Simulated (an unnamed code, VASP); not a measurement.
# NiHSO in two plane-wave programs

Wanted: the spread between two codes on one cell, functional and k mesh. The structure shown is the start of the unnamed-code relaxation below; VASP solves that cell, so the two are compared at the walk's first step.

Program: the unnamed code. Level of theory: plane waves, with VASP 6.6.1 beside it; PBE. Results are calculated unless marked as measured.

### Step 1. The structure

The cell holds 4 atoms: 1 Ni, 1 S, 1 O and 1 H. Cell: a = 3.343 Å, b = 3.343 Å, c = 30.512 Å, α = 90.0°, β = 90.0°, γ = 60.0°. As first built, before any earlier steps moved the atoms or strained the cell (in the runner's words): the O of the upper face replaced by S in a single layer of NiHO2. Vacuum lies along c. The height across the vacuum is the one that the program set for its solve, not the one typed.

### Step 2. The unnamed code: relaxation, PBE

The unnamed code runs on its default PAW (the set named soft_2) files.

The two programs are compared at the cell with which this relaxation starts, whose forces are those of its first step.

input.yaml

```yaml
crystal:
  lattice:
    - [3.342836, 0.0, 0.0]
    - [1.671418, 2.8949809, 0.0]
    - [0.0, 0.0, 18.99039193]
  atoms:
    - { symbol: Ni, position: [0.66666667, 0.66666667, 0.47024564], spin: 1.0 }
    - { symbol: S, position: [0.33333333, 0.33333333, 0.53025232] }
    - { symbol: O, position: [0.0, 0.0, 0.41163648] }
    - { symbol: H, position: [0.33333333, 0.33333333, 0.58836352] }
  periodic: [true, true, false]
magnetization:
  spin_polarized: true
kpoints:
  mp_grid: { grid: [8, 8, 1] }
scf:
  occupations: { method: fermi_dirac, width: 0.05 }
hamiltonian:
  xc: pbe
output:
  forces: true
  stress: true
relax:
  f_tol: 0.02
  max_steps: 50
  cell: {}
```

Command:

```
$ dft run input.yaml --threads 1 --pin off --max-ram 4096MiB --backend cpu --events-out ev --progress --plain --runs-dir out
```

Numbers of over 12 decimals in the logs are rounded to 6 here.

The program printed:

```text
Warning: crystal.periodic: the lattice vector that does not repeat stood 0.000° off the slab's normal, 18.990 Å along it as the deck builds it. The run solves the slab on a vector along the normal, 30.512 Å long, with every atom where it was (on the deck's vector they left 15.63 Å outside them, and the widest stretch free of ions among them is 1.14 Å). A fractional position that the run reports is one of the run's ce [...]
crystal.periodic: the lattice vector that does not repeat stood 0.000° off the slab's normal, 18.990 Å along it as the deck builds it. The run solves the slab on a vector along the normal, 30.512 Å long, with every atom where it was (on the deck's vector they left 15.63 Å outside them, and the widest stretch free of ions among them is 1.14 Å). A fractional position that the run reports is one of the run's cell, which [...]
Engine: dft, aarch64-unknown-linux-gnu
Pseudopotentials: kind: paw
Pseudopotential: Ni, paw, valence charge 18, recommended cutoff 420 eV (normal), Ni.paw
Pseudopotential: S, paw, valence charge 6, recommended cutoff 420 eV (normal), S.paw
Pseudopotential: O, paw, valence charge 6, recommended cutoff 420 eV (normal), O.paw
Pseudopotential: H, paw, valence charge 1, recommended cutoff 420 eV (normal), H.paw
Functional definition: PBE
  parameter kappa = 0.804
  parameter beta = 0.066725
  exchange = pbe_x(kappa = kappa, mu = beta*pi^2/3)
  correlation = pbe_c(beta = beta)
Crystal: 4 atoms, lattice volume = 295.280 Å³
Basis set: ecut = 420 eV, 5825 PW (Γ), exchange–correlation on 48×48×432 points (8 copies of the dense FFT grid, shifted against one another)
Bands: 20, of which v1, the nominal top of the filled ones, is band 16 counted from 1 (15 counted from 0)
Symmetry: 6 space group operations
Space group: P3m1 (ITA 156), of the structure as read, at distance tolerance 6.7e-5 Å
Magnetic group: BNS 156.49 (UNI 1279), of the structure as read, at distance tolerance 6.7e-5 Å
k-points: 10 of 64 (time reversal used)
Non-local potential: Ni, projectors of the file, l = 0: 3, l = 1: 2, l = 2: 3, l = 3: 1
Non-local potential: S, projectors of the file, l = 0: 2, l = 1: 2, l = 2: 2
Non-local potential: O, projectors of the file, l = 0: 2, l = 1: 2, l = 2: 1
Non-local potential: H, projectors of the file, l = 0: 2, l = 1: 1
PAW form: soft (Blöchl's): semilocal exchange-correlation on the pseudo side does not see the compensation charge
PAW one-centre angular grid: Ni, 590 points (default); XC on 64 Gauss nodes
PAW one-centre angular grid: S, 110 points (default); XC on 64 Gauss nodes
PAW one-centre angular grid: O, 110 points (default); XC on 64 Gauss nodes
PAW one-centre angular grid: H, 110 points (default); XC on 64 Gauss nodes
[...]
preconditioner: auto → Resta (q_TF=auto, 1.884 Å⁻¹)  ε∞=2.5  [insulator: Δε(μ)=0.268 eV  Ē_g=8.717 eV  σ=0.050 eV  W_gap=0.58  n_scr=18 (ndim 8)  ℏωp=10.5 eV  f_vac=0.809  D(μ)=1.16/eV (n_scr^D=8)  ε∞_Penn≈2.5  vacuum switching on, ρ_ref=5.5e-3 e/Å³]
spin=Collinear: Resta preconditioning applied to the charge; magnetization (m = ρ↑ − ρ↓) channel mixes plain (no charge-response kernel on spin).
SCF iter   2: F=—  HF=-7322.793785 eV  |F-HF|=—  |Δ(HF+E_count)|=   1.13e-4  Δρ=1.24e-4 (↑9.99e-5 ↓1.24e-4)  dr2=6.86e-5  dr2_m=1.13e-5  M=1.003 μB ∫|m|=1.055 μB  β_m=0.60  ethr=5.91e-7  ⟨swp⟩=2.0  Hψ=619  notcnv=0
SCF iter   3: F=—  HF=-7322.793811 eV  |F-HF|=—  |Δ(HF+E_count)|=   2.59e-5  Δρ=7.30e-5 (↑6.52e-5 ↓7.30e-5)  dr2=5.42e-5  dr2_m=1.40e-6  M=1.003 μB ∫|m|=1.055 μB  β_m=0.53  ethr=2.21e-7  ⟨swp⟩=3.5  Hψ=881  notcnv=0
SCF iter   4: F=—  HF=-7322.793807 eV  |F-HF|=—  |Δ(HF+E_count)|=   4.08e-6  Δρ=1.57e-5 (↑1.57e-5 ↓1.49e-5)  dr2=1.48e-6  dr2_m=2.93e-7  M=1.003 μB ∫|m|=1.055 μB  β_m=0.56  ethr=1.75e-7  ⟨swp⟩=2.2  Hψ=567  notcnv=0
SCF iter   5: F=—  HF=-7322.793808 eV  |F-HF|=—  |Δ(HF+E_count)|=   9.11e-7  Δρ=7.18e-6 (↑6.58e-6 ↓7.18e-6)  dr2=5.30e-7  dr2_m=2.18e-8  M=1.003 μB ∫|m|=1.055 μB  β_m=0.78  ethr=4.76e-9  ⟨swp⟩=2.9  Hψ=789  notcnv=0
SCF iter   6: F=—  HF=-7322.793808 eV  |F-HF|=—  |Δ(HF+E_count)|=   6.25e-7  Δρ=4.84e-6 (↑4.84e-6 ↓2.18e-6)  dr2=6.40e-8  dr2_m=9.74e-9  M=1.003 μB ∫|m|=1.055 μB  β_m=0.78  ethr=1.71e-9  ⟨swp⟩=3.1  Hψ=847  notcnv=0
SCF iter   7: F=—  HF=-7322.793808 eV  |F-HF|=—  |Δ(HF+E_count)|=   4.61e-8  Δρ=6.25e-6 (↑2.88e-6 ↓6.25e-6)  dr2=1.68e-7  dr2_m=8.83e-9  M=1.003 μB ∫|m|=1.055 μB  β_m=0.63  ethr=2.07e-10  ⟨swp⟩=2.6  Hψ=810  notcnv=0
iter 8 did not close the SCF: its close was put off for a magnetic moment that had not settled (scf_convergence_deferred on its scf_iter line)
SCF iter   8: F=-7322.793808 eV  HF=-7322.793808 eV  |F-HF|=1.18e-7  |Δ(HF+E_count)|=   5.60e-8  Δρ=5.44e-6 (↑1.72e-6 ↓5.44e-6)  dr2=1.31e-7  dr2_m=1.09e-8  M=1.003 μB ∫|m|=1.055 μB  β_m=0.80  ethr=2.07e-10  ⟨swp⟩=3.1  Hψ=1782  notcnv=0
SCF iter   9: F=-7322.793808 eV  HF=-7322.793808 eV  |F-HF|=5.89e-9  |Δ(HF+E_count)|=   8.82e-9  Δρ=1.23e-6 (↑4.16e-7 ↓1.23e-6)  dr2=6.51e-9  dr2_m=5.23e-10  M=1.003 μB ∫|m|=1.055 μB  ethr=2.07e-10  ⟨swp⟩=2.2  Hψ=1180  notcnv=0
SCF 6 converged in 9 iterations: F = -7322.793808 eV  dr2 = 6.51e-9
relax step   6: F+E_penalty+E_count = -7322.79380834 eV  Δ(F+E_penalty+E_count) = -1.031e-3 eV  max|allowed force component| = 1.850e-2 eV/Å  Δτ_max = 0.0052 Å  P = +0.018 N/m  Ω = 285.809 Å³  energy of the carried Pulay correction = +3.271e-3 eV  fix = [c, alpha, beta]  reactions: c +0.000 N/m  (9 SCF iters, dr2 threshold 3.40e-7 eV, accepted)
Initial wavefunctions: pseudopotential atomic-orbital guess (no wavefunctions were taken with the density)
iter 1 solved again at ethr=7.98e-7 eV; its pass at ethr=3.10e-3 eV (dr2=2.47e-4 eV) is discarded
[...]
preconditioner: auto → Resta (q_TF=auto, 1.884 Å⁻¹)  ε∞=2.5  [insulator: Δε(μ)=0.269 eV  Ē_g=8.717 eV  σ=0.050 eV  W_gap=0.58  n_scr=18 (ndim 8)  ℏωp=10.5 eV  f_vac=0.810  D(μ)=1.16/eV (n_scr^D=8)  ε∞_Penn≈2.5  vacuum switching on, ρ_ref=5.5e-3 e/Å³]
spin=Collinear: Resta preconditioning applied to the charge; magnetization (m = ρ↑ − ρ↓) channel mixes plain (no charge-response kernel on spin).
[...]
SCF iter   3: F=—  HF=-7322.791197 eV  |F-HF|=—  |Δ(HF+E_count)|=   9.16e-6  Δρ=2.02e-5 (↑1.85e-5 ↓2.02e-5)  dr2=2.00e-6  dr2_m=5.92e-8  M=1.003 μB ∫|m|=1.055 μB  β_m=0.64  ethr=9.85e-8  ⟨swp⟩=2.5  Hψ=639  notcnv=0
SCF iter   4: F=—  HF=-7322.791205 eV  |F-HF|=—  |Δ(HF+E_count)|=   8.28e-6  Δρ=1.29e-5 (↑1.29e-5 ↓1.23e-5)  dr2=1.25e-6  dr2_m=3.18e-9  M=1.003 μB ∫|m|=1.055 μB  β_m=0.51  ethr=6.46e-9  ⟨swp⟩=3.0  Hψ=793  notcnv=0
SCF iter   5: F=—  HF=-7322.791205 eV  |F-HF|=—  |Δ(HF+E_count)|=   7.22e-8  Δρ=2.39e-6 (↑2.39e-6 ↓2.17e-6)  dr2=3.46e-8  dr2_m=2.18e-9  M=1.003 μB ∫|m|=1.055 μB  β_m=0.51  ethr=4.04e-9  ⟨swp⟩=2.5  Hψ=678  notcnv=0
SCF iter   6: F=—  HF=-7322.791205 eV  |F-HF|=—  |Δ(HF+E_count)|=   5.35e-8  Δρ=1.76e-6 (↑1.23e-6 ↓1.76e-6)  dr2=2.04e-8  dr2_m=1.82e-9  M=1.003 μB ∫|m|=1.055 μB  β_m=0.75  ethr=1.12e-10  ⟨swp⟩=3.1  Hψ=833  notcnv=0
SCF iter   7: F=—  HF=-7322.791205 eV  |F-HF|=—  |Δ(HF+E_count)|=   5.88e-8  Δρ=1.64e-6 (↑8.59e-7 ↓1.64e-6)  dr2=1.03e-8  dr2_m=1.89e-9  M=1.003 μB ∫|m|=1.055 μB  β_m=0.88  ethr=6.60e-11  ⟨swp⟩=2.4  Hψ=656  notcnv=0
SCF iter   8: F=—  HF=-7322.791205 eV  |F-HF|=—  |Δ(HF+E_count)|=   1.28e-8  Δρ=5.12e-7 (↑5.09e-7 ↓5.12e-7)  dr2=3.23e-9  dr2_m=1.56e-10  M=1.003 μB ∫|m|=1.055 μB  β_m=0.76  ethr=3.33e-11  ⟨swp⟩=2.8  Hψ=841  notcnv=0
SCF iter   9: F=—  HF=-7322.791205 eV  |F-HF|=—  |Δ(HF+E_count)|=  4.77e-10  Δρ=2.22e-7 (↑1.41e-7 ↓2.22e-7)  dr2=7.30e-10  dr2_m=4.73e-11  M=1.003 μB ∫|m|=1.055 μB  β_m=0.76  ethr=1.04e-11  ⟨swp⟩=2.5  Hψ=674  notcnv=0
SCF iter  10: F=—  HF=-7322.791205 eV  |F-HF|=—  |Δ(HF+E_count)|=  1.64e-11  Δρ=4.70e-8 (↑2.56e-8 ↓4.70e-8)  dr2=1.20e-11  dr2_m=6.07e-13  M=1.003 μB ∫|m|=1.055 μB  β_m=0.88  ethr=2.36e-12  ⟨swp⟩=2.6  Hψ=655  notcnv=0
SCF iter  11: F=—  HF=-7322.791205 eV  |F-HF|=—  |Δ(HF+E_count)|=  1.64e-11  Δρ=2.53e-8 (↑2.53e-8 ↓2.51e-8)  dr2=7.48e-12  dr2_m=3.90e-14  M=1.003 μB ∫|m|=1.055 μB  β_m=0.94  ethr=1.00e-12  ⟨swp⟩=1.1  Hψ=422  notcnv=0
SCF iter  12: F=-7322.791205 eV  HF=-7322.791205 eV  |F-HF|=1.46e-11  |Δ(HF+E_count)|=  3.82e-11  Δρ=1.45e-8 (↑1.45e-8 ↓6.09e-9)  dr2=1.50e-12  dr2_m=7.03e-14  M=1.003 μB ∫|m|=1.055 μB  ethr=1.00e-12  ⟨swp⟩=7.1  Hψ=2365  notcnv=0
SCF 7 converged in 12 iterations: F = -7322.791205 eV  dr2 = 1.50e-12
relax step   7: F+E_penalty+E_count = -7322.79120543 eV  Δ(F+E_penalty+E_count) = +2.603e-3 eV  max|allowed force component| = 1.894e-2 eV/Å  Δτ_max = 0.0000 Å  P = -0.038 N/m  Ω = 285.809 Å³  fix = [c, alpha, beta]  reactions: c -0.000 N/m  stress off target by 3.75e-2 N/m on what of the cell is left free  SCF on the basis re-selected at this cell (its energy is not comparable with the rows above)  (12 SCF iters)
basis re-selected at this cell: Δ(F+E_penalty+E_count) = +2.603e-3 eV, ΔP = -0.056 N/m vs the last step (what re-selecting the basis moved, of the pressure what is left beyond the Pulay correction that the steps carried, after the strain that the cell walked since its last selection, with what the two solves' SCF thresholds leave and, on support functions, any second-order correction that the steps lacked; it is no m [...]
SCF converged after 12 iterations
Magnetization: 1.0028 μB (16.0014 up, 14.9986 down)
Absolute magnetization: 1.0554 μB (∫|ρ↑−ρ↓|, with the PAW one-centre terms)
Spin contamination: 0.0109 ħ² per cell (⟨S²⟩ above its minimum at these occupations)
Per-site moments (μB) at R_I (Å): [(0.587932, 0.854820), (0.017538, 0.568990), (0.258172, 0.854820), (0.015967, 0.568990)]
Free energy (F): -7322.791205 eV
Harris-Foulkes:  -7322.791205 eV  (|F-HF|=1.46e-11)
Internal energy: -7322.781730 eV  (E = F + TS)
E sigma→0 (E₀):  -7322.786468 eV
Entropy (-TS):   -0.009475 eV (-2.369 meV/atom)
Fermi energy:    -5.083047 eV
--- Per-component energies (eV) ---
  E_band       = -880.050270
  E_kinetic    = 571.462283
  E_local      = -66707.486049  (includes V_loc(G=0)·N_el)
  E_nonlocal   = 713.423837
  E_hartree    = 32701.969392
  E_xc         = -262.632053
  E_vxc        = -299.783071  (∫ρ·V_xc dr)
  E_paw        = -2385.812907  (= ΣΔE_a)
  E_vpaw       = -561.607635  (= ΣTr[D̂ρ^β])
  E_aug_tail   = 0.001664  (compensation charges beyond the density's cutoff)
  E_ewald      = 28046.292103
  E_smearing   = -0.009475  (= −TS)
  E_closure    = 0.000000  (closes the sum)
  Σ components = -7322.791205   (vs F -7322.791205, Δ=0.00e0)
--- Forces (eV/Å), atoms counted from 1 ---
  atom   1  Ni    -0.00000000    -0.00000000    -0.01068887
  atom   2  S      0.00000000     0.00000000    -0.00030982
  atom   3  O      0.00000000     0.00000000    -0.00793580
  atom   4  H     -0.00000000     0.00000000     0.01893570
  max |Σ_I F_I| component: 1.21e-6 eV/Å
--- 2D stress c σ (N/m, compression-positive) ---
       -0.037525      -0.000000      -0.000000
       -0.000000      -0.037525       0.000000
       -0.000000       0.000000      -0.000000
  P = ½ c Tr σ = -0.0375 N/m
--- Relaxed structure (6 steps of the walk, 6 accepted, 1 SCFs on fresh bases) ---
  F+E_penalty+E_count = -7322.79120543 eV   max|allowed force component| = 1.894e-2 eV/Å   (the final SCF, on the basis selected at the relaxed cell)
  cell:  # Å, volume = 285.8095 Å³
    - [3.288789, 0, 0]
    - [1.644395, 2.848175, 0]
    - [0, 0, 30.512232]
  atoms:
    - { symbol: Ni, position: [0.666667, 0.666667, 0.288518] }
    - { symbol: S, position: [0.333333, 0.333333, 0.325022] }
    - { symbol: O, position: [2.2519005400698224e-17, 1.0986582083451508e-17, 0.261313] }
    - { symbol: H, position: [0.333333, 0.333333, 0.370229] }
```

Elapsed: 91 s, on 1 thread of Arm Neoverse V1, shared host; peak memory 0.52 GiB.

The column dr2 measures how far the density is from self-consistency, as an energy; F and HF (Harris–Foulkes) agree once it is small.

(Continued in part 2 of 2.)

[Lines on the potential files, build, host, timing and source positions are cut from VASP's logs without a mark.]

[Logs are printed without paths, hosts, clocks, repeated set-up lines and the standing remarks that a program may print on its own settings, such as how far it seeks lower states.]

[Hosts, paths, dates, database ids (printed as entryN), source tags and the programs' standing remarks are cut or masked in the printed files.]

[VASP runs that did not converge can be left out without a line of their own.]
